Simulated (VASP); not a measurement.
# PIr2 (Fm-3m) in VASP: single point with LDA

Aim: the single point of PIr2 with LDA.

All numbers are computed with VASP 6.6.1; they aren't measurements. Logs are shortened: lines on timing, memory, paths and dates and some standing lists are left out, and cuts for length are marked.

### Step 1. The cell of the first run

It takes space group Fm-3m (No. 225, cubic). The conventional cell has a = 5.535 Å, b = 5.535 Å, c = 5.535 Å, α = 90.00°, β = 90.00°, γ = 90.00°. Ir (site symmetry -43m) has 4 P at 2.40 Å and 6 Ir at 2.77 Å within 3.2 Å. P (site symmetry m-3m) has 8 Ir at 2.40 Å within 3.2 Å.

### Step 2. Single point, LDA

Input file INCAR:

```
PREC = Accurate
ENCUT = 500
EDIFF = 1E-6
ISMEAR = -1
SIGMA = 0.05
LREAL = F
LASPH = T
NELM = 120
ALGO = Normal
ISIF = 2
LWAVE = F
LCHARG = F
GGA = CA
NBANDS = 18
GGA_COMPAT = F
```

Input file KPOINTS:

```
regular mesh
0
Gamma
  8 8 8
```

Input file POSCAR:

```
PIr2
1.0
    0.0000000000      2.7675000000      2.7675000000
    2.7675000000      0.0000000000      2.7675000000
    2.7675000000      2.7675000000      0.0000000000
Ir P
2 1
Direct
    0.7500000000      0.7500000000      0.7500000000
    0.2500000000      0.2500000000      0.2500000000
    0.0000000000      0.0000000000      0.0000000000
```

Potentials or basis: VASP PAW LDA potentials, release 64 (Ir, P).

Run with:

```sh
$ cat potpaw_LDA.64/Ir/POTCAR potpaw_LDA.64/P/POTCAR > POTCAR
$ mpirun -np 1 vasp_std > vasp.out
```

OUTCAR:

```text
PREC = Accurate
   ENCUT = 500
   EDIFF = 1E-6
   ISMEAR = -1
   LREAL = F
   LASPH = T
   NELM = 120
   ISIF = 2
   GGA = CA

 ion  position               nearest neighbor table
   1  0.750  0.750  0.750-   3 2.40   3 2.40   3 2.40   3 2.40   2 2.77   2 2.77   2 2.77   2 2.77
                             2 2.77   2 2.77
   2  0.250  0.250  0.250-   3 2.40   3 2.40   3 2.40   3 2.40   1 2.77   1 2.77   1 2.77   1 2.77
                             1 2.77   1 2.77
   3  0.000  0.000  0.000-   1 2.40   1 2.40   1 2.40   1 2.40   2 2.40   2 2.40   2 2.40   2 2.40

  LATTYP: Found a face centered cubic cell.
 ALAT       =     5.5350000000

  Lattice vectors:

 A1 = (   0.0000000000,   2.7675000000,   2.7675000000)
 A2 = (   2.7675000000,   0.0000000000,   2.7675000000)
 A3 = (   2.7675000000,   2.7675000000,   0.0000000000)

Analysis of symmetry for initial positions (statically):
=====================================================================
 Subroutine PRICEL returns:
 Original cell was already a primitive cell.

 Routine SETGRP: Setting up the symmetry group for a
 face centered cubic supercell.

 Subroutine GETGRP returns: Found 48 space group operations
 (whereof 48 operations were pure point group operations)
 out of a pool of 48 trial point group operations.

The static configuration has the point symmetry O_h .

Analysis of symmetry for dynamics (positions and initial velocities):
=====================================================================
 Subroutine PRICEL returns:
 Original cell was already a primitive cell.

 Routine SETGRP: Setting up the symmetry group for a
 face centered cubic supercell.

 Subroutine GETGRP returns: Found 48 space group operations
 (whereof 48 operations were pure point group operations)
 out of a pool of 48 trial point group operations.

The dynamic configuration has the point symmetry O_h .

 Subroutine INISYM returns: Found 48 space group operations
 (whereof 48 operations are pure point group operations),
 and found     1 'primitive' translations

----------------------------------------------------------------------------------------

                                     Primitive cell

  volume of cell :      42.3929

  direct lattice vectors                    reciprocal lattice vectors
     0.000000000  2.767500000  2.767500000    -0.180668473  0.180668473  0.180668473
     2.767500000  0.000000000  2.767500000     0.180668473 -0.180668473  0.180668473
     2.767500000  2.767500000  0.000000000     0.180668473  0.180668473 -0.180668473

  length of vectors
     3.913836034  3.913836034  3.913836034     0.312926975  0.312926975  0.312926975

  position of ions in fractional coordinates (direct lattice)
     0.750000000  0.750000000  0.750000000
     0.250000000  0.250000000  0.250000000
     0.000000000  0.000000000  0.000000000

  ion indices of the primitive-cell ions
   primitive index   ion index
                 1           1
                 2           2
                 3           3

----------------------------------------------------------------------------------------

 KPOINTS: regular mesh

Automatic generation of k-mesh.
 Grid dimensions read from file:
 generate k-points for:    8    8    8

 Generating k-lattice:

  Cartesian coordinates                     Fractional coordinates (reciprocal lattice)
    -0.022583559  0.022583559  0.022583559     0.125000000  0.000000000  0.000000000
     0.022583559 -0.022583559  0.022583559     0.000000000  0.125000000  0.000000000
     0.022583559  0.022583559 -0.022583559     0.000000000  0.000000000  0.125000000

  Length of vectors
     0.039115872  0.039115872  0.039115872

  Shift w.r.t. Gamma in fractional coordinates (k-lattice)
     0.000000000  0.000000000  0.000000000

 Subroutine IBZKPT returns following result:
 ===========================================

 Found     29 irreducible k-points:

 Following reciprocal coordinates:
            Coordinates               Weight
  0.000000  0.000000  0.000000      1.000000
  0.125000  0.000000  0.000000      8.000000
  0.250000  0.000000  0.000000      8.000000
  0.375000  0.000000  0.000000      8.000000
  0.500000  0.000000  0.000000      4.000000
  0.125000  0.125000  0.000000      6.000000
[... 16 lines left out ...]
  0.500000  0.250000  0.125000     48.000000
 -0.375000  0.250000  0.125000     24.000000
 [... further k-points ...]
   k-points           NKPTS =     29   k-points in BZ     NKDIM =     29   number of bands    NBANDS=     18
   number of dos      NEDOS =    301   number of ions     NIONS =      3
   total plane-waves  NPLWV =  27000
   dimension x,y,z NGX =    30 NGY =   30 NGZ =   30
   dimension x,y,z NGXF=    60 NGYF=   60 NGZF=   60
   ions per type =               2   1
   NGX,Y,Z   is equivalent  to a cutoff of  12.74, 12.74, 12.74 a.u.
   NGXF,Y,Z  is equivalent  to a cutoff of  25.49, 25.49, 25.49 a.u.
 SYSTEM =  unknown system
   PREC   = accura    normal or accurate (medium, high low for compatibility)
   ISTART =      0    job   : 0-new  1-cont  2-samecut
   ICHARG =      2    charge: 1-file 2-atom 10-const
   ISPIN  =      1    spin polarized calculation?
   LNONCOLLINEAR =      F non collinear calculations
   LSORBIT =      F    spin-orbit coupling
   LASPH  =      T    aspherical Exc in radial PAW
   ENCUT  =  500.0 eV  36.75 Ry    6.06 a.u.   7.14  7.14  7.14*2*pi/ulx,y,z
   NELM   =    120;   NELMIN=  2; NELMDL= -5     # of ELM steps
   EDIFF  = 0.1E-05   stopping-criterion for ELM
   LREAL  =      F    real-space projection
   EDIFFG = 0.1E-04   stopping-criterion for IOM
   NSW    =      0    number of steps for IOM
   IBRION =     -1    ionic relax: 0-MD 1-quasi-New 2-CG
   NFREE  =      0    steps in history (QN), initial steepest desc. (CG)
   ISIF   =      2    stress and relaxation
   ISYM   =      2    0-nonsym 1-usesym 2-fastsym
   POTIM  = 0.5000    time-step for ionic-motion
   TEBEG  =    0.0;   TEEND  =   0.0 temperature during run
   PSTRESS=    0.0 pullay stress
   NELECT =      23.0000    total number of electrons
   NUPDOWN=      -1.0000    fix difference up-down
   EMIN   =  10.00;   EMAX   =-10.00  energy-range for DOS
   EFERMI =   0.00;   METHOD = LEGACY
   ISMEAR =    -1;   SIGMA  =   0.05  broadening in eV -4-tet -1-fermi 0-gaus
   EFERMI_NEDOS =   21; number of points for ismear=-14 and -15
   IALGO  =     38    algorithm
   IMIX   =      4    mixing-type and parameters
     AMIX     =   0.40;   BMIX     =  1.00
     AMIX_MAG =   1.60;   BMIX_MAG =  1.00
  volume/ion in A,a.u.               =      14.13        95.36
  Fermi-wavevector in a.u.,A,eV,Ry     =   1.335221  2.523202 24.256672  1.782815
  Thomas-Fermi vector in A             =   2.463942
   LORBIT       =      0    0 simple, 1 ext, 2 COOP (PROOUT), +10 PAW based schemes
   GGA     = CA    functional components
   LHFCALC =     F    Hartree Fock is set to
   AEXX    =    0.0000 exact exchange contribution
   IVDW    =     0    specifies the selected vdW correction
   LEPSILON=     F    determine dielectric tensor
   LRPA    =     F    only Hartree local field effects (RPA)
 non-spin polarized calculation
  energy-cutoff  :      500.00
  volume of cell :       42.39
 maximum number of plane-waves:      1090
 NGX is ok and might be reduce to    30
   NGX = 15   NGY = 15   NGZ = 15

 number of electron      23.0000001 magnetization

 Free energy of the ion-electron system (eV)
  ---------------------------------------------------
  ext. energy  EPLUGINS =         0.00000000
  ---------------------------------------------------
  free energy    TOTEN  =       -28.03186441 eV

  energy without entropy =      -28.02602138  energy(sigma->0) =      -28.02894289

 E-fermi :   9.8780     XC(G=0): -13.1291

 val. band max:        9.8007955826   @ k =   0.5000   0.5000   0.0000
 cond. band min:       9.8908885272   @ k =   0.1250   0.1250   0.0000
 fundamental gap:      0.0900929446
 Fermi energy:         9.8780468582

 k-point     1 :       0.0000    0.0000    0.0000
  band No.  band energies     occupation
      1      -4.5906      2.00000
      2       2.2719      2.00000
      3       2.2719      2.00000
      4       2.2719      2.00000
      5       3.8863      2.00000
      6       3.8863      2.00000
[... 10 lines left out ...]
     17      14.8936      0.00000
     18      14.8936      0.00000

 k-point     2 :       0.1250    0.0000    0.0000
  band No.  band energies     occupation
      1      -4.3947      2.00000
      2       2.1925      2.00000
      3       2.4042      2.00000
      4       2.4042      2.00000
      5       4.0628      2.00000
      6       4.0628      2.00000
[... 10 lines left out ...]
     17      15.8350      0.00000
     18      15.8350      0.00000

 k-point     3 :       0.2500    0.0000    0.0000
  band No.  band energies     occupation
      1      -3.8778      2.00000
      2       2.0716      2.00000
      3       2.7661      2.00000
      4       2.7661      2.00000
      5       4.5837      2.00000
      6       4.5837      2.00000
[... 10 lines left out ...]
     17      17.1608      0.00000
     18      17.1608      0.00000

 k-point     4 :       0.3750    0.0000    0.0000
  band No.  band energies     occupation
      1      -3.2803      2.00000
      2       2.0632      2.00000
      3       3.2247      2.00000
      4       3.2247      2.00000
      5       5.3979      2.00000
      6       5.3979      2.00000
[... 375 lines left out ...]
      4       3.3525      2.00000
      5       4.5828      2.00000
      6       5.1173      2.00000
[... 10 lines left out ...]
     17      16.8017      0.00000
     18      18.9222      0.00000

 k-point    23 :       0.5000    0.2500    0.1250
  band No.  band energies     occupation
      1      -3.0133      2.00000
      2       1.8703      2.00000
      3       3.2666      2.00000
      4       3.6405      2.00000
      5       5.1134      2.00000
      6       5.5621      2.00000
[... 10 lines left out ...]
     17      17.4668      0.00000
     18      19.4638      0.00000

 k-point    24 :      -0.3750    0.2500    0.1250
  band No.  band energies     occupation
      1      -2.7959      2.00000
      2       2.2432      2.00000
      3       2.8438      2.00000
      4       3.8587      2.00000
      5       5.3364      2.00000
      6       5.8223      2.00000
[... 10 lines left out ...]
     17      18.5845      0.00000
     18      19.2137      0.00000

 [... further k-points ...]

------------------------ aborting loop because EDIFF is reached ----------------------------------------

  FORCE on cell =-STRESS in cart. coord.  units (eV):
  Direction    XX          YY          ZZ          XY          YZ          ZX
  --------------------------------------------------------------------------------------
  -------------------------------------------------------------------------------------
  Total       -0.7794680     -0.7794680     -0.7794680      0.0000000     -0.0000000      0.0000000
  in kB      -29.4588639    -29.4588639    -29.4588639      0.0000000     -0.0000000      0.0000000
  external PRESSURE =     -29.4588639 kB  Pullay stress =       0.0000000 kB

 VOLUME and BASIS-vectors are now :
 -----------------------------------------------------------------------------
  energy-cutoff  :      500.00
  volume of cell :       42.39
      direct lattice vectors                 reciprocal lattice vectors
     0.000000000  2.767500000  2.767500000    -0.180668473  0.180668473  0.180668473
     2.767500000  0.000000000  2.767500000     0.180668473 -0.180668473  0.180668473
     2.767500000  2.767500000  0.000000000     0.180668473  0.180668473 -0.180668473

 POSITION                                       TOTAL-FORCE (eV/Angst)
 -----------------------------------------------------------------------------------
      4.15125      4.15125      4.15125         0.000000      0.000000      0.000000
      1.38375      1.38375      1.38375        -0.000000     -0.000000     -0.000000
      0.00000      0.00000      0.00000         0.000000      0.000000      0.000000
 -----------------------------------------------------------------------------------
    total drift:                               -0.000000      0.000000      0.000000

  FREE ENERGIE OF THE ION-ELECTRON SYSTEM (eV)
  ---------------------------------------------------
  free  energy   TOTEN  =       -28.0318644071 eV

  energy  without entropy=      -28.0260213795  energy(sigma->0) =      -28.02894289
```

Wall time 13 s (1 thread of AMD EPYC 9R45 (Zen 5), shared host); peak memory 0.13 GiB.

Results:

| Item | Value |
| --- | --- |
| Free energy | -28.0319 eV |
| Pressure | -2.9 GPa |
| Band gap on the k mesh | zero (an odd number of electrons rules out a gap without spin polarisation) |

Caveat: spin-orbit coupling is left out, which moves the levels of the heavy elements.

The gap in the log of VASP goes by the Fermi energy; the results here count the filled bands.